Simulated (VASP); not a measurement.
**InBi: structure and properties in VASP**

What structure and properties does SCAN give InBi, and how near are they to the measured ones? The steps: relaxing cell and atoms (SCAN), single point with fields (SCAN), bands along the symmetry lines (SCAN), density of states (SCAN), band structure (SCAN + SOC) and independent-particle dielectric function (SCAN). Left out of this account: 2 further runs (phonons: its modes failed a check; bands with SCAN: it diverged and was aborted). The start is a cell from a database of measured crystal structures.

Program: VASP 6.6.1. Level of theory: SCAN; plane waves and PAW (In_d, Bi_d), in the first sound run; inputs show where later runs differ. Results are calculated unless marked as measured.

**What experiment says.**

For InBi, tetragonal P4/nmm (powder from Bridgman-grown crystal), “Magnetotransport Properties and Fermi Surface Topology of Nodal line Semimetal InBi” (2022, arxiv:2210.16527) gives, by powder XRD refinement: lattice constant a 5.01 ± 0.02 Å [a and b printed with different precision (5.01(2) vs 5.012(2)) for a tetragonal cell …].

Report form: the programs' logs are mostly left out.

## 1. Set-up

Before any relaxation, the start is as follows. The structure is tetragonal, space group P4/nmm (No. 129). The conventional cell has a = 5.005 Å, b = 5.005 Å, c = 4.771 Å, α = 90.00°, β = 90.00°, γ = 90.00°. In has 4 Bi at 3.13 Å nearest. Nearest to Bi lie 4 In at 3.13 Å. Farther neighbours are not listed.

## 2. Relaxing cell and atoms (SCAN)

The start need not lie at this functional's minimum. ISIF = 3 frees volume, shape and positions, and EDIFFG sets the threshold on forces and stress at which the search stops. SCAN adds the kinetic-energy density; it is numerically more delicate than r2SCAN.

File INCAR:

```
SYSTEM = InBi
PREC = Accurate
ENCUT = 400
EDIFF = 1E-06
NELM = 100
ISMEAR = 1
SIGMA = 0.2
LREAL = .FALSE.
ALGO = Normal
METAGGA = SCAN
LASPH = .TRUE.
NBANDS = 34
LORBIT = 11
LWAVE = .FALSE.
LCHARG = .FALSE.
KPAR = 4
IBRION = 2
NSW = 60
ISIF = 3
EDIFFG = -0.01
```

File POSCAR:

```
InBi
1.0
    5.0050000000      0.0000000000      0.0000000000
    0.0000000000      5.0050000000      0.0000000000
    0.0000000000      0.0000000000      4.7710000000
In Bi
2 2
Direct
    0.0000000000      0.0000000000      0.0000000000
    0.5000000000      0.5000000000      0.0000000000
    0.0000000000      0.5000000000      0.3930000000
    0.5000000000      0.0000000000      0.6070000000
```

File KPOINTS:

```
Automatic mesh
0
Gamma
5 5 5
0 0 0
```

The projector-augmented-wave data sets are In_d and Bi_d (PBE family, release 64).

Run with:

```bash
mpirun -np 4 vasp_std
```

Elapsed: 3.5 min, on 4 MPI ranks of Intel Xeon 6975P-C (Granite Rapids), shared host; peak memory 0.91 GiB; 14 min of CPU time.

The k-mesh is coarse for a metal. The PAW data sets were made with PBE, which is usual practice but a small mismatch for other functionals. The run keeps the 16 symmetry operations of its start, so it cannot find a distortion of lower symmetry.

The steps of the relaxation:

```
step  energy less that of the first step (eV)  largest force (eV/Å)  pressure (GPa)  volume (Å³)
   1                                   0.0000                0.1386           -0.18       119.51
   2                                  -0.0111                0.1281            0.15       118.93
   3                                  -0.0175                0.0894            0.81       117.71
   4                                  -0.0222                0.1079            0.33       118.99
   5                                  -0.0225                0.1149            0.17       119.39
   6                                  -0.0247                0.0991            0.06       119.74
   7                                  -0.0265                0.0773           -0.11       120.26
   8                                  -0.0266                0.0681           -0.18       120.49
   9                                  -0.0272                0.0299            0.05       120.05
  10                                  -0.0272                0.0274            0.07       120.03
  11                                  -0.0275                0.0207            0.05       120.14
  12                                  -0.0279                0.0044            0.00       120.45
```

```
conventional cell, symmetrised  before  after  change
                         a (Å)   5.005  4.942  -1.3 %
                         b (Å)   5.005  4.942  -1.3 %
                         c (Å)   4.771  4.932  +3.4 %
              volume (Å³/atom)   29.88  30.11  +0.8 %
```

The atoms that moved most (Å, as changes of fractional coordinates times the final cell):

```
atom     dx     dy      dz  length
 Bi4  0.000  0.000   0.061   0.061
 Bi3  0.000  0.000  -0.061   0.061
```

Final coordinates:

```cif
data_structure
_symmetry_space_group_name_H-M 'P 1'
_symmetry_Int_Tables_number 1
_cell_length_a 4.9420
_cell_length_b 4.9420
_cell_length_c 4.9318
_cell_angle_alpha 90.000
_cell_angle_beta 90.000
_cell_angle_gamma 90.000
_cell_volume 120.45
loop_
_atom_site_label
_atom_site_type_symbol
_atom_site_fract_x
_atom_site_fract_y
_atom_site_fract_z
_atom_site_occupancy
In1 In 0.00000 0.00000 0.00000 1
In2 In 0.50000 0.50000 0.00000 1
Bi3 Bi 0.00000 0.50000 0.38065 1
Bi4 Bi 0.50000 0.00000 0.61935 1
```

This step gave:

| Quantity | Value |
| --- | --- |
| electrons | 56 |
| bands | 34 |
| irreducible k-points | 18 |
| symmetry operations | 16 |
| free energy (TOTEN) | -223.8931 eV |
| energy at zero smearing | -223.8940 eV |
| Fermi energy | 6.52 eV |
| pressure | -0.003344 GPa |
| metallic | yes |
| SCF cycles over all ionic steps | 129 |

It ends with a largest force of 0.004 eV/Å and a pressure of 0.00 GPa. The volume lies +0.8 % from that of the database's start.

## 3. Single point with fields (SCAN)

A single point on the relaxed cell gives a clean self-consistent state, with density, ELF and potential written out.

Edit INCAR of step 2 so:

```diff
@@ -14,7 +14,5 @@
 LWAVE = .FALSE.
-LCHARG = .FALSE.
-KPAR = 4
-IBRION = 2
-NSW = 60
-ISIF = 3
-EDIFFG = -0.01
+LCHARG = .TRUE.
+ISIF = 2
+LELF = .TRUE.
+LVHAR = .TRUE.
```

File POSCAR:

```
InBi
1.0
    4.9420146571      0.0000000000      0.0000000000
    0.0000000000      4.9420146571      0.0000000000
    0.0000000000      0.0000000000      4.9318396706
In Bi
2 2
Direct
    0.0000000000      0.0000000000      0.0000000000
    0.5000000000      0.5000000000      0.0000000000
    0.0000000000      0.5000000000      0.3806499564
    0.5000000000      0.0000000000      0.6193500436
```

KPOINTS is that of step 2.

Run with:

```bash
mpirun -np 4 vasp_std
```

Wall time 28 s (4 MPI ranks); peak memory 0.56 GiB; 1.8 min of CPU time.

Numbers from this step:

```yaml
scf_cycles: 25
bands: 36
free_energy_toten: -223.8991 eV
energy_at_zero_smearing: -223.9000 eV
fermi_energy: 6.520 eV
pressure: -0.01350 GPa
```

Valence electrons inside each PAW sphere by angular momentum. Sphere charges, by row:

```
atom  s (e)  p (e)  d (e)  tot (e)
 In1  0.973  0.536  9.851    11.36
 In2  0.973  0.536  9.851    11.36
 Bi3  1.561  1.338  9.909    12.81
 Bi4  1.561  1.338  9.909    12.81
```

Valence density in the ac plane at fractional y = 0.000, with atoms of In and Bi within 0.2 Å of it. It is the smooth field of the valence electrons, not physical close to the nuclei.

Ten even steps from '0' (0 e/Å³) to '9' (11 e/Å³), each cell a mean:
```
74100000000026
21000000000001
00000011000000
00000145310000
00000378510000
00000256410000
00000022100000
00000000000000
00000000000000
00000000000000
10000000000000
42000000000013
95100000000027
```
Columns run along a (4.9 Å), rows up along c (4.9 Å). Atoms in or near the plane, at fractional coordinates: In at (0.00, 0.00), Bi at (0.50, 0.62).

ELF in the ac plane at fractional y = 0.000, with atoms of In and Bi within 0.2 Å of it. It is the smooth field of the valence electrons, not physical close to the nuclei.

Values, 13 rows by 14 columns, each cell a mean:
```
0.03 0.11 0.30 0.30 0.35 0.34 0.33 0.32 0.33 0.35 0.32 0.32 0.23 0.05
0.21 0.29 0.33 0.34 0.41 0.40 0.40 0.41 0.40 0.41 0.39 0.32 0.33 0.25
0.31 0.30 0.34 0.41 0.42 0.49 0.51 0.50 0.51 0.45 0.42 0.38 0.31 0.31
0.27 0.30 0.37 0.42 0.48 0.49 0.30 0.25 0.38 0.53 0.44 0.41 0.34 0.28
0.15 0.20 0.32 0.42 0.53 0.40 0.26 0.39 0.25 0.52 0.47 0.39 0.26 0.17
0.06 0.10 0.26 0.42 0.53 0.47 0.28 0.28 0.33 0.56 0.47 0.36 0.18 0.08
0.05 0.07 0.18 0.38 0.49 0.57 0.52 0.48 0.55 0.55 0.44 0.29 0.11 0.05
0.09 0.08 0.11 0.25 0.43 0.51 0.55 0.56 0.54 0.47 0.36 0.17 0.09 0.09
0.22 0.19 0.13 0.13 0.24 0.40 0.47 0.49 0.45 0.34 0.18 0.12 0.15 0.21
0.28 0.27 0.22 0.14 0.10 0.15 0.22 0.24 0.19 0.12 0.11 0.18 0.25 0.28
0.31 0.32 0.29 0.22 0.12 0.06 0.06 0.06 0.06 0.08 0.17 0.25 0.31 0.32
0.08 0.19 0.32 0.27 0.20 0.10 0.07 0.06 0.08 0.14 0.23 0.30 0.28 0.12
0.15 0.07 0.27 0.29 0.26 0.20 0.17 0.16 0.18 0.23 0.26 0.32 0.18 0.03
```
Columns run along a (4.9 Å), rows up along c (4.9 Å). Atoms in or near the plane, at fractional coordinates: In at (0.00, 0.00), Bi at (0.50, 0.62).

Electrostatic potential energy in the ac plane at fractional y = 0.000, with atoms of In and Bi within 0.2 Å of it. With pseudopotentials it is smooth inside the atoms' cores, unlike the true potential.

Ten even steps from '0' (-95 eV) to '9' (4 eV), each cell a mean:
```
02699999999841
45899999999974
88999755689998
99998410269999
99997200048999
99997300158999
99999643589999
99999988899999
99999999999999
99999999999999
67999999999986
13799999999852
01589999999730
```
Columns run along a (4.9 Å; values clipped at the 3rd and 97th percentile), rows up along c (4.9 Å). Atoms in or near the plane, at fractional coordinates: In at (0.00, 0.00), Bi at (0.50, 0.62).

In this run the pressure is -0.01 GPa, small enough to go on.

## 4. Bands along the symmetry lines (SCAN)

Levels along the symmetry lines show where the bands peak and cross; KPOINTS_OPT computes them in the converged potential.

File INCAR:

```
SYSTEM = InBi
PREC = Accurate
ENCUT = 400
EDIFF = 1E-06
NELM = 100
ISMEAR = 1
SIGMA = 0.2
LREAL = .FALSE.
ALGO = Normal
METAGGA = SCAN
LASPH = .TRUE.
NBANDS = 42
LORBIT = 11
LWAVE = .FALSE.
LCHARG = .FALSE.
KPAR = 4
```

POSCAR is that of step 3.

KPOINTS is that of step 3.

File KPOINTS_OPT:

```
Line mode
16
Line-mode
Reciprocal
  0.00000000   0.00000000   0.00000000 GAMMA
  0.00000000   0.50000000   0.00000000 X

  0.00000000   0.50000000   0.00000000 X
  0.50000000   0.50000000   0.00000000 M

  0.50000000   0.50000000   0.00000000 M
  0.00000000   0.00000000   0.00000000 GAMMA

  0.00000000   0.00000000   0.00000000 GAMMA
  0.00000000   0.00000000   0.50000000 Z

  0.00000000   0.00000000   0.50000000 Z
  0.00000000   0.50000000   0.50000000 R

  0.00000000   0.50000000   0.50000000 R
  0.50000000   0.50000000   0.50000000 A

  0.50000000   0.50000000   0.50000000 A
  0.00000000   0.00000000   0.50000000 Z

  0.00000000   0.50000000   0.00000000 X
  0.00000000   0.50000000   0.50000000 R

  0.50000000   0.50000000   0.00000000 M
  0.50000000   0.50000000   0.50000000 A
```

Run with:

```bash
mpirun -np 4 vasp_std
```

Wall time 87 s (4 MPI ranks); peak memory 0.93 GiB; 5.7 min of CPU time.

Spin-orbit coupling is off here; with elements this heavy it splits and shifts levels by tenths of an eV or more.

This step gave:

```
SCF cycles   : 22
bands        : 42
Fermi energy : 6.52 eV
pressure     : 0.008317 GPa
```

Electronic bands along the path, in eV, zero at the Fermi level; # counts the bands kept:

```
          point     #3     #4     #5     #6     #7    #8    #9   #10
              Γ  -3.27  -2.50  -1.70   0.98   1.17  1.17  3.58  3.58
0.53 of the way  -2.75  -1.80  -1.12   0.05   0.41  2.02  2.86  3.03
              X  -1.86  -1.86  -1.55  -1.55   1.84  1.84  3.17  3.17
0.47 of the way  -1.64  -1.64  -0.95  -0.95   2.10  2.10  2.83  2.83
              M  -1.12  -1.12   0.04   0.04   0.95  0.95  1.24  1.24
0.47 of the way  -2.13  -1.88  -0.91   0.54   0.58  1.70  2.86  3.66
              Γ  -3.27  -2.50  -1.70   0.98   1.17  1.17  3.58  3.58
0.47 of the way  -2.87  -2.34  -0.50   0.38   0.38  0.64  2.57  3.53
              Z  -1.72  -1.72  -1.26  -1.26  -0.86  1.54  3.08  4.04
0.53 of the way  -1.67  -1.37  -1.00  -0.96   0.70  1.93  2.97  3.15
              R  -0.82  -0.82  -0.82  -0.82   0.19  0.19  2.43  2.43
0.53 of the way  -3.33  -3.33  -2.05  -2.05   2.82  2.82  4.86  4.86
              A  -4.00  -4.00  -3.48  -3.48   4.67  4.67  6.10  6.10
0.47 of the way  -3.66  -3.26  -1.14  -0.65   1.48  2.64  3.47  4.48
              Z  -1.72  -1.72  -1.26  -1.26  -0.86  1.54  3.08  4.04
      jump to X  -1.86  -1.86  -1.55  -1.55   1.84  1.84  3.17  3.17
0.47 of the way  -1.59  -1.59  -1.28  -1.28   1.70  1.70  3.44  3.44
              R  -0.82  -0.82  -0.82  -0.82   0.19  0.19  2.43  2.43
      jump to M  -1.12  -1.12   0.04   0.04   0.95  0.95  1.24  1.24
0.47 of the way  -2.51  -2.51  -2.15  -2.15   3.29  3.29  3.40  3.40
              A  -4.00  -4.00  -3.48  -3.48   4.67  4.67  6.10  6.10
```

Of the projections kept (In, Bi), the largest for each band there; the rest of the weight can lie on other orbitals:

```
point       #3       #4       #5       #6       #7       #8       #9      #10
    Γ  Bi 0.66  In 0.96  Bi 0.69  Bi 0.88  Bi 0.80  Bi 0.80  In 0.59  In 0.59
    X  Bi 0.73  Bi 0.73  Bi 0.70  Bi 0.70  In 0.81  In 0.81  Bi 0.69  Bi 0.69
    M  Bi 0.66  Bi 0.66  Bi 0.55  Bi 0.55  In 0.53  In 0.53  Bi 0.57  Bi 0.57
    Γ  Bi 0.66  In 0.96  Bi 0.69  Bi 0.88  Bi 0.80  Bi 0.80  In 0.59  In 0.59
    Z  Bi 0.91  Bi 0.91  In 0.59  In 0.59  Bi 0.89  In 0.81  In 0.62  Bi 0.64
    R  Bi 0.77  Bi 0.77  Bi 0.66  Bi 0.66  In 0.55  In 0.55  In 0.73  In 0.73
```

There is no gap at this level.

## 5. Density of states (SCAN)

A density of states needs more k-points than a total energy; ISMEAR = -5 takes tetrahedra, and LORBIT projects the states on the PAW spheres. The mesh is finer than in the run before.

Edit INCAR of step 4 so:

```diff
@@ -5,3 +5,3 @@
 NELM = 100
-ISMEAR = 1
+ISMEAR = -5
 SIGMA = 0.2
@@ -16 +16,2 @@
 KPAR = 4
+NEDOS = 2001
```

POSCAR is that of step 4.

File KPOINTS:

```
Automatic mesh
0
Gamma
7 7 7
0 0 0
```

Run with:

```bash
mpirun -np 4 vasp_std
```

Run time: 66 s. Hardware: 4 MPI ranks; peak memory 1 GiB.

On this mesh force components of up to 0.21 eV/Å appear, so the relaxed positions are not converged with the sampling. With tetrahedra the forces and stress of a metal are not exact derivatives of the energy.

This step gave:

| Property | Result |
| --- | --- |
| SCF cycles | 31 |
| irreducible k-points | 40 |
| free energy (TOTEN) | -223.8393 eV |
| Fermi energy | 6.662 eV |
| pressure | -0.2767 GPa |
| DOS at the Fermi level | 0.5476 states/eV/cell |

The density of states has structure finer than the step of the table below, so its rows give means over 0.5 eV, whole bins alone (the curve runs from -12.0 to 4.18 eV). Peaks (eV: height): total -10.71: 6.37, -0.70: 3.67, 2.69: 3.28, 3.24: 3.64; Bi p -2.75: 0.655, -1.96: 0.844, -0.70: 1.09, 3.16: 0.729; In p -0.70: 0.455, 2.69: 0.559, 3.24: 0.688, 3.71: 0.779; In s -10.71: 0.201, -5.82: 1.10, -1.09: 0.250, 1.19: 0.331; Bi s -10.71: 4.37.

States under -12.0 eV and over 4.2 eV are left out. The density of states by energy, zero at the Fermi level; means over each step; values in states/eV/cell:

```
energy (eV)  total     Bi p     In p     In s     Bi s
      -11.5   1.72  0.00865   0.0234   0.0599     1.08
      -11.0   2.65   0.0131   0.0423   0.0516     1.80
      -10.5   2.29   0.0148   0.0330   0.0602     1.60
      -10.0  0.234  0.00149  0.00361  0.00219    0.174
       -9.5      0        0        0        0        0
       -9.0      0        0        0        0        0
       -8.5      0        0        0        0        0
       -8.0      0        0        0        0        0
       -7.5      0        0        0        0        0
       -7.0      0        0        0        0        0
       -6.5  0.260   0.0280  0.00359   0.0826   0.0232
       -6.0   2.24    0.243   0.0300    0.762    0.166
       -5.5   2.53    0.268   0.0525    0.908    0.152
       -5.0   1.74    0.169   0.0442    0.639    0.145
       -4.5  0.703   0.0727   0.0296    0.251   0.0431
       -4.0  0.552   0.0993   0.0504    0.104  0.00776
       -3.5  0.908    0.208    0.103   0.0725  0.00780
       -3.0   1.78    0.448    0.226   0.0638   0.0220
       -2.5   2.16    0.568    0.259   0.0858   0.0325
       -2.0   2.73    0.764    0.281    0.155   0.0427
       -1.5   2.40    0.672    0.250    0.169   0.0508
       -1.0   2.99    0.835    0.351    0.196   0.0743
       -0.5   2.61    0.815    0.325   0.0848   0.0564
        0.0  0.730    0.222   0.0911   0.0409   0.0141
        0.5   1.19    0.318    0.154    0.141   0.0211
        1.0   1.53    0.376    0.156    0.236   0.0352
        1.5   1.94    0.468    0.210    0.233   0.0523
        2.0   2.25    0.536    0.267    0.178   0.0493
        2.5   2.27    0.457    0.358   0.0961   0.0402
        3.0   2.89    0.588    0.511   0.0954   0.0337
        3.5   3.16    0.587    0.654   0.0697   0.0327
```

Force by atom:

```
atom  x (eV/Å)  y (eV/Å)  z (eV/Å)   size
 In1     0.000     0.000     0.000  0.000
 In2     0.000     0.000     0.000  0.000
 Bi3     0.000     0.000    -0.212  0.212
 Bi4     0.000     0.000     0.212  0.212
```

The finer mesh and the other smearing move the Fermi level by +0.14 eV from the 5×5×5 run, one measure of the sampling error in the zero of the bands above. Of the states within 0.3 eV of the Fermi level, the largest shares in the PAW spheres are Bi p 30 %, In p 13 % and In s 6 %. The rest lies in smaller channels or between the spheres.

## 6. Band structure (SCAN + SOC)

This step: SCAN, spin-orbit coupling; plane waves and PAW (In_d, Bi_d) (VASP 6.6.1).

Levels along the symmetry lines show where the bands peak and cross; KPOINTS_OPT computes them in the converged potential. Spin-orbit coupling needs spinors and the noncollinear program, where each band holds one electron.

File INCAR:

```
SYSTEM = InBi
PREC = Accurate
ENCUT = 400
EDIFF = 1E-06
NELM = 100
ISMEAR = 1
SIGMA = 0.2
LREAL = .FALSE.
ALGO = Normal
METAGGA = SCAN
LASPH = .TRUE.
LNONCOLLINEAR = .TRUE.
MAGMOM = 0 0 0 0 0 0 0 0 0 0 0 0
NBANDS = 68
GGA_COMPAT = .FALSE.
LSORBIT = .TRUE.
LORBIT = 11
LWAVE = .FALSE.
LCHARG = .FALSE.
KPAR = 4
```

POSCAR is that of step 5.

File KPOINTS:

```
Automatic mesh
0
Gamma
4 4 4
0 0 0
```

KPOINTS_OPT is that of step 4.

Run with:

```bash
mpirun -np 4 vasp_ncl
```

Wall time 7.8 min (4 MPI ranks); peak memory 2 GiB; 31 min of CPU time.

Numbers from this step:

| Property | Result |
| --- | --- |
| SCF cycles | 27 |
| bands | 68 |
| irreducible k-points | 18 |
| free energy (TOTEN) | -225.5421 eV |
| energy at zero smearing | -225.5388 eV |
| Fermi energy | 6.821 eV |
| pressure | 0.7256 GPa |

On-site spin-orbit energy by atom:

```
atom  on-site spin-orbit energy (eV)
 In1                           -0.08
 In2                           -0.08
 Bi3                           -1.67
 Bi4                           -1.67
```

The electronic bands at the labelled points (eV, zero at the Fermi level; # counts the bands kept):

```
          point     #9    #10    #11    #12    #13    #14   #15   #16
              Γ  -2.26  -2.26   0.25   0.25   0.66   0.66  1.54  1.54
0.53 of the way  -1.46  -1.46  -0.20  -0.20   0.20   0.20  1.66  1.66
              X  -1.52  -1.52  -1.52  -1.52   1.54   1.54  1.54  1.54
0.47 of the way  -1.33  -1.33  -0.96  -0.96   1.55   1.55  1.79  1.79
              M  -0.36  -0.36  -0.36  -0.36   0.69   0.69  0.69  0.69
0.47 of the way  -1.17  -1.17   0.17   0.17   0.27   0.27  1.48  1.48
              Γ  -2.26  -2.26   0.25   0.25   0.66   0.66  1.54  1.54
0.47 of the way  -1.34  -1.34   0.02   0.02   0.38   0.38  0.55  0.55
              Z  -1.45  -1.45  -1.44  -1.44  -0.85  -0.85  1.24  1.24
0.53 of the way  -1.34  -1.34  -1.10  -1.10   0.36   0.36  1.54  1.54
              R  -0.76  -0.76  -0.76  -0.76   0.02   0.02  0.02  0.02
0.53 of the way  -2.41  -2.41  -2.29  -2.29   2.28   2.28  2.51  2.51
              A  -3.69  -3.69  -3.69  -3.69   3.92   3.92  3.92  3.92
0.47 of the way  -1.54  -1.54  -0.97  -0.97   1.14   1.14  2.28  2.28
              Z  -1.45  -1.45  -1.44  -1.44  -0.85  -0.85  1.24  1.24
      jump to X  -1.52  -1.52  -1.52  -1.52   1.54   1.54  1.54  1.54
0.47 of the way  -1.30  -1.30  -1.30  -1.30   1.35   1.35  1.35  1.35
              R  -0.76  -0.76  -0.76  -0.76   0.02   0.02  0.02  0.02
      jump to M  -0.36  -0.36  -0.36  -0.36   0.69   0.69  0.69  0.69
0.47 of the way  -2.35  -2.35  -2.35  -2.35   2.55   2.55  2.55  2.55
              A  -3.69  -3.69  -3.69  -3.69   3.92   3.92  3.92  3.92
```

Of the projections kept (In, Bi), the largest for each band there; the rest of the weight can lie on other orbitals:

```
point       #9      #10      #11      #12      #13      #14      #15      #16
    Γ  Bi 0.74  Bi 0.74  Bi 0.79  Bi 0.79  Bi 0.84  Bi 0.84  Bi 0.76  Bi 0.76
    X  Bi 0.68  Bi 0.68  Bi 0.68  Bi 0.68  In 0.81  In 0.81  In 0.81  In 0.81
    M  In 0.50  In 0.50  In 0.50  In 0.50  In 0.55  In 0.55  In 0.55  In 0.55
    Γ  Bi 0.74  Bi 0.74  Bi 0.79  Bi 0.79  Bi 0.84  Bi 0.84  Bi 0.76  Bi 0.76
    Z  Bi 0.91  Bi 0.91  In 0.66  In 0.66  Bi 0.88  Bi 0.88  In 0.81  In 0.81
    R  Bi 0.62  Bi 0.62  Bi 0.62  Bi 0.62  In 0.53  In 0.53  In 0.53  In 0.53
```

(Part 1 of 2 ends here.)

[Lines on the potential files, build, host, timing and source positions are cut from VASP's logs without a mark.]

[Logs are printed without paths, hosts, clocks, repeated set-up lines and the standing remarks that a program may print on its own settings, such as how far it seeks lower states.]

[Hosts, paths, dates, database ids (printed as entryN), source tags and the programs' standing remarks are cut or masked in the printed files.]

[A measured line is paired with the nearest computed mode of its activity, which favours agreement.]

[In band tables of VASP the shares of atoms and orbitals are scaled to a sum of 1 inside the atoms' spheres.]
